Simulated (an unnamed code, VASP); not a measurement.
# NaYS2 in two plane-wave programs

Aim: how closely do two programs agree when they are given the same cell, functional and k mesh? The cell is taken from a series of VASP runs on this material, whose earlier steps may have relaxed, scaled or displaced it; both programs get it as it stands.

Method: plane waves, with VASP 6.6.1 beside it; relaxation of cell and atoms at PBE, in the unnamed code.

**1. Set-up**

It takes space group R-3m (No. 166, trigonal). The conventional cell has a = 4.000 Å, b = 4.000 Å, c = 20.064 Å, α = 90.00°, β = 90.00°, γ = 120.00°. Y has 6 S at 2.77 Å nearest. S has 3 Y at 2.77 Å and 3 Na at 2.94 Å nearest. Nearest to Na lie 6 S at 2.94 Å. Farther neighbours and most contacts between anions are not listed.

**2. VASP: relaxation of cell and atoms, PBE**

The relaxed volume is the usual yardstick between codes: its relative difference is about their pressure difference at one cell divided by the bulk modulus.

Lines of VASP's logs that name or quote its potential files are left out.

INCAR reads:

```
SYSTEM = NaYS2
PREC = Accurate
ENCUT = 450
EDIFF = 1E-06
NELM = 100
ISMEAR = 0
SIGMA = 0.03
LREAL = .FALSE.
ALGO = Normal
GGA = PE
NBANDS = 21
LASPH = .TRUE.
LORBIT = 11
LWAVE = .FALSE.
LCHARG = .FALSE.
KPAR = 8
IBRION = 2
NSW = 50
ISIF = 3
EDIFFG = -0.006
```

POSCAR reads:

```
NaYS2
1.0
    1.9998072157      1.1545892343      6.6879052545
   -1.9998072157      1.1545892343      6.6879052545
    0.0000000000     -2.3091784687      6.6879052545
Y S Na
1 2 1
Direct
    0.5000000000      0.5000000000      0.5000000000
    0.7574000000      0.7574000000      0.7574000000
    0.2426000000      0.2426000000      0.2426000000
    0.0000000000      0.0000000000      0.0000000000
```

KPOINTS reads:

```
Automatic mesh
0
Gamma
6 6 6
0 0 0
```

The projector-augmented-wave data sets are Y_sv, S and Na_pv (PBE family, release 64).

Command:

```sh
$ mpirun -np 8 vasp_std
```

Numbers of over 12 decimals in the logs are rounded to 6 here.

The program printed:

```text
[banner, memory and clock lines left out]
running    8 mpi-ranks, on    1 nodes
 distrk:  each k-point on    1 cores,    8 groups
 distr:  one band on    1 cores,    1 groups

 POSCAR found type information on POSCAR Y S Na
 POSCAR found :  3 types and       4 ions
|                                                                             |
|           W    W    AA    RRRRR   N    N  II  N    N   GGGG   !!!           |
|           W    W   A  A   R    R  NN   N  II  NN   N  G    G  !!!           |
|           W    W  A    A  R    R  N N  N  II  N N  N  G       !!!           |
|           W WW W  AAAAAA  RRRRR   N  N N  II  N  N N  G  GGG   !            |
|           WW  WW  A    A  R   R   N   NN  II  N   NN  G    G                |
|           W    W  A    A  R    R  N    N  II  N    N   GGGG   !!!           |
|                                                                             |
|     For optimal performance we recommend to set                             |
|       NCORE = 2 up to number-of-cores-per-socket                            |
|     NCORE specifies how many cores store one orbital (NPAR=cpu/NCORE).      |
|     This setting can greatly improve the performance of VASP for DFT.       |
|     The default, NCORE=1 might be grossly inefficient on modern             |
|     multi-core architectures or massively parallel machines. Do your        |
|     Unfortunately you need to use the default for GW and RPA                |
|     calculations (for HF NCORE is supported but not extensively tested      |
|     yet).                                                                   |
|                                                                             |

 LDA part: xc-table for (Slater+PW92), standard interpolation
 POSCAR, INCAR and KPOINTS ok, starting setup
 FFT: planning ... GRIDC
 FFT: planning ... GRID_SOFT
 FFT: planning ... GRID
 WAVECAR not read
 entering main loop
       N       E                     dE             d eps       ncg     rms          rms(c)
DAV:   1     0.199695021331E+03    0.19970E+03   -0.13491E+04  1400   0.126E+03
DAV:   2    -0.620117229220E+01   -0.20590E+03   -0.19500E+03  1517   0.320E+02
DAV:   3    -0.243918205330E+02   -0.18191E+02   -0.17995E+02  2168   0.862E+01
DAV:   4    -0.252448447202E+02   -0.85302E+00   -0.85050E+00  2068   0.153E+01
DAV:   5    -0.252670005602E+02   -0.22156E-01   -0.22152E-01  1903   0.204E+00    0.267E+01
DAV:   6    -0.235396745963E+02    0.17273E+01   -0.39391E+00  1526   0.883E+00    0.208E+01
DAV:   7    -0.235252155447E+02    0.14459E-01   -0.21285E+00  1918   0.666E+00    0.867E+00
DAV:   8    -0.234776002032E+02    0.47615E-01   -0.66939E-01  1500   0.399E+00    0.233E+00
DAV:   9    -0.234654266389E+02    0.12174E-01   -0.81390E-02  1607   0.135E+00    0.521E-01
DAV:  10    -0.234655222467E+02   -0.95608E-04   -0.43343E-03  1729   0.373E-01    0.367E-01
DAV:  11    -0.234655027414E+02    0.19505E-04   -0.13417E-03  2067   0.202E-01    0.120E-01
DAV:  12    -0.234655112113E+02   -0.84699E-05   -0.87749E-05  1744   0.537E-02    0.412E-02
DAV:  13    -0.234655242525E+02   -0.13041E-04   -0.31406E-05  1848   0.349E-02    0.888E-03
DAV:  14    -0.234655242502E+02    0.22410E-08   -0.17785E-06  1511   0.716E-03
   1 F= -.23465524E+02 E0= -.23465524E+02  d E =-.234655E+02
[...]
2 F= -.23468515E+02 E0= -.23468515E+02  d E =-.299106E-02
[...]
3 F= -.23469009E+02 E0= -.23469009E+02  d E =-.348426E-02
[...]
4 F= -.23469051E+02 E0= -.23469051E+02  d E =-.429244E-04
[...]
5 F= -.23469115E+02 E0= -.23469115E+02  d E =-.106127E-03
 curvature:  -2.39 expect dE=-0.179E-04 dE for cont linesearch -0.802E-05
 ZBRENT: extrapolating
 opt :   5.0710  next Energy=   -23.469123 (dE=-0.115E-03)
 bond charge predicted
       N       E                     dE             d eps       ncg     rms          rms(c)
DAV:   1    -0.234691648454E+02   -0.49661E-04   -0.56347E-03  1379   0.482E-01    0.602E-02
DAV:   2    -0.234691323298E+02    0.32516E-04   -0.33779E-04  1654   0.125E-01    0.430E-02
DAV:   3    -0.234691149973E+02    0.17332E-04   -0.24846E-05  1747   0.352E-02    0.195E-02
DAV:   4    -0.234691108183E+02    0.41790E-05   -0.17813E-05  2165   0.198E-02    0.129E-02
DAV:   5    -0.234691103568E+02    0.46154E-06   -0.10381E-06  1234   0.570E-03
   6 F= -.23469110E+02 E0= -.23469110E+02  d E =-.101849E-03
 curvature:  -2.50 expect dE=-0.768E-05 dE for cont linesearch -0.253E-05
 trial: gam= 0.00000 g(F)=  0.247E-05 g(S)=  0.603E-06 ort =-0.716E-05 (trialstep = 0.177E+01)
 search vector abs. value=  0.308E-05
 reached required accuracy - stopping structural energy minimisation
```

Parts of OUTCAR (step 2):

```text
ion  position               nearest neighbor table
   1  0.500  0.500  0.500-   3 2.77   3 2.77   2 2.77   2 2.77   3 2.77   2 2.77
   2  0.757  0.757  0.757-   1 2.77   1 2.77   1 2.77
   3  0.243  0.243  0.243-   1 2.77   1 2.77   1 2.77
   4  0.000  0.000  0.000-

  LATTYP: Found a trigonal (rhomboedric) cell.
 ALAT       =     7.0753361682
 COS(alpha) =     0.8402237958

 Subroutine GETGRP returns: Found 12 space group operations
 (whereof 12 operations were pure point group operations)

The static configuration has the point symmetry D_3d.

 Found     32 irreducible k-points:

   k-points           NKPTS =     32   k-points in BZ     NKDIM =     32   number of bands    NBANDS=     21

   dimension x,y,z NGX =    50 NGY =   50 NGZ =   50
   dimension x,y,z NGXF=   100 NGYF=  100 NGZF=  100

   ENCUT  =  450.0 eV  33.07 Ry    5.75 a.u.  12.24 12.24 12.24*2*pi/ulx,y,z

   NELECT =      30.0000    total number of electrons

 k-points in reciprocal lattice and weights: Automatic mesh
   0.00000000  0.00000000  0.00000000       0.005
   0.16666667 -0.00000000  0.00000000       0.028
   0.33333333 -0.00000000  0.00000000       0.028
   0.50000000 -0.00000000 -0.00000000       0.014
   0.16666667  0.16666667  0.00000000       0.028
   0.33333333  0.16666667 -0.00000000       0.056
   0.50000000  0.16666667 -0.00000000       0.056
  -0.33333333  0.16666667  0.00000000       0.056
  -0.16666667  0.16666667  0.00000000       0.028
[...]
-0.33333333  0.50000000  0.33333333       0.028
   0.50000000  0.50000000  0.50000000       0.005

 average (electrostatic) potential at core
       1 -37.4229       2 -87.5000       3 -87.5000       4 -46.0519

 E-fermi :   2.3090

 k-point     1 :       0.0000    0.0000    0.0000
  band No.  band energies     occupation
    ...
     11       0.5484      2.00000
     12       0.5484      2.00000
     13       1.9613      2.00000
     14       2.1109      2.00000
     15       2.1109      2.00000
     16       5.6172      0.00000
     17       5.6172      0.00000
     18       6.0443      0.00000
     19       6.1652      0.00000
     20       7.5772      0.00000
    ...

 k-point     2 :       0.1667   -0.0000    0.0000
  band No.  band energies     occupation
    ...
     11       0.2298      2.00000
     12       0.6152      2.00000
     13       1.1096      2.00000
     14       1.8272      2.00000
     15       1.9804      2.00000
     16       5.4163      0.00000
     17       6.1203      0.00000
     18       6.2305      0.00000
     19       6.9532      0.00000
     20       7.5569      0.00000
    ...

 k-point     3 :       0.3333   -0.0000    0.0000
  band No.  band energies     occupation
    ...
     11      -0.0945      2.00000
     12       0.1828      2.00000
     13       0.6618      2.00000
     14       1.4216      2.00000
     15       1.4962      2.00000
     16       5.0300      0.00000
     17       6.9527      0.00000
     18       6.9738      0.00000
     19       7.4298      0.00000
     20       8.1347      0.00000
    ...

  Total       -0.0019755     -0.0019755      0.0064979      0.0000000     -0.0000000      0.0000000
  in kB       -0.0345073     -0.0345073      0.1135034      0.0000000     -0.0000000      0.0000000
  external PRESSURE =       0.0148296 kB  Pullay stress =       0.0000000 kB

  energy-cutoff  :      450.00
  volume of cell :       91.72
      direct lattice vectors                 reciprocal lattice vectors
     1.991312872  1.149685022  6.677356338     0.251090628  0.144967242  0.049919956
    -1.991312872  1.149685022  6.677356338    -0.251090628  0.144967242  0.049919956
     0.000000000 -2.299370045  6.677356338     0.000000000 -0.289934484  0.049919956

 POSITION                                       TOTAL-FORCE (eV/Angst)
 -----------------------------------------------------------------------------------
      0.00000     -0.00000     10.01603        -0.000000      0.000000      0.000000
      0.00000     -0.00000     15.18149         0.000000      0.000000     -0.005062
      0.00000     -0.00000      4.85058         0.000000     -0.000000      0.005062
      0.00000     -0.00000     20.03207        -0.000000      0.000000      0.000000
 -----------------------------------------------------------------------------------
    total drift:                                0.000000      0.000000     -0.000000

  FREE ENERGIE OF THE ION-ELECTRON SYSTEM (eV)
  ---------------------------------------------------
  free  energy   TOTEN  =       -23.4691103568 eV

  energy  without entropy=      -23.4691103568  energy(sigma->0) =      -23.46911036

 reached required accuracy - stopping structural energy minimisation

 total charge
# of ion       s       p       d       f       tot
--------------------------------------------------
    1        2.176   6.390   0.877   0.066   9.509
    2        1.319   2.465   0.000   0.000   3.784
    3        1.319   2.465   0.000   0.000   3.784
    4        0.045   5.979   0.000   0.000   6.024
--------------------------------------------------
tot          4.860  17.299   0.877   0.066  23.102

[... 3 further parts left out ...]
```

CONTCAR:

```
NaYS2
   1.00000000000000
     1.9913128715789168    1.1496850224350226    6.6773563383205392
    -1.9913128715789168    1.1496850224350226    6.6773563383205392
     0.0000000000000000   -2.2993700449694621    6.6773563383205117
  Y               S               Na
     1     2     1
Direct
     0.5000000000000000    0.5000000000000000    0.5000000000000000
     0.7578591193880604    0.7578591193880604    0.7578591193880604
     0.2421408806119396    0.2421408806119396    0.2421408806119396
     1.0000000000000000    1.0000000000000000    1.0000000000000000
```

The run keeps the 12 symmetry operations of its start, so it cannot find a distortion of lower symmetry.

[end of part 1 of 2]

[Lines on the potential files, build, host, timing and source positions are cut from VASP's logs without a mark.]

[Logs are printed without paths, hosts, clocks, repeated set-up lines and the standing remarks that a program may print on its own settings, such as how far it seeks lower states.]

[Hosts, paths, dates, database ids (printed as entryN), source tags and the programs' standing remarks are cut or masked in the printed files.]
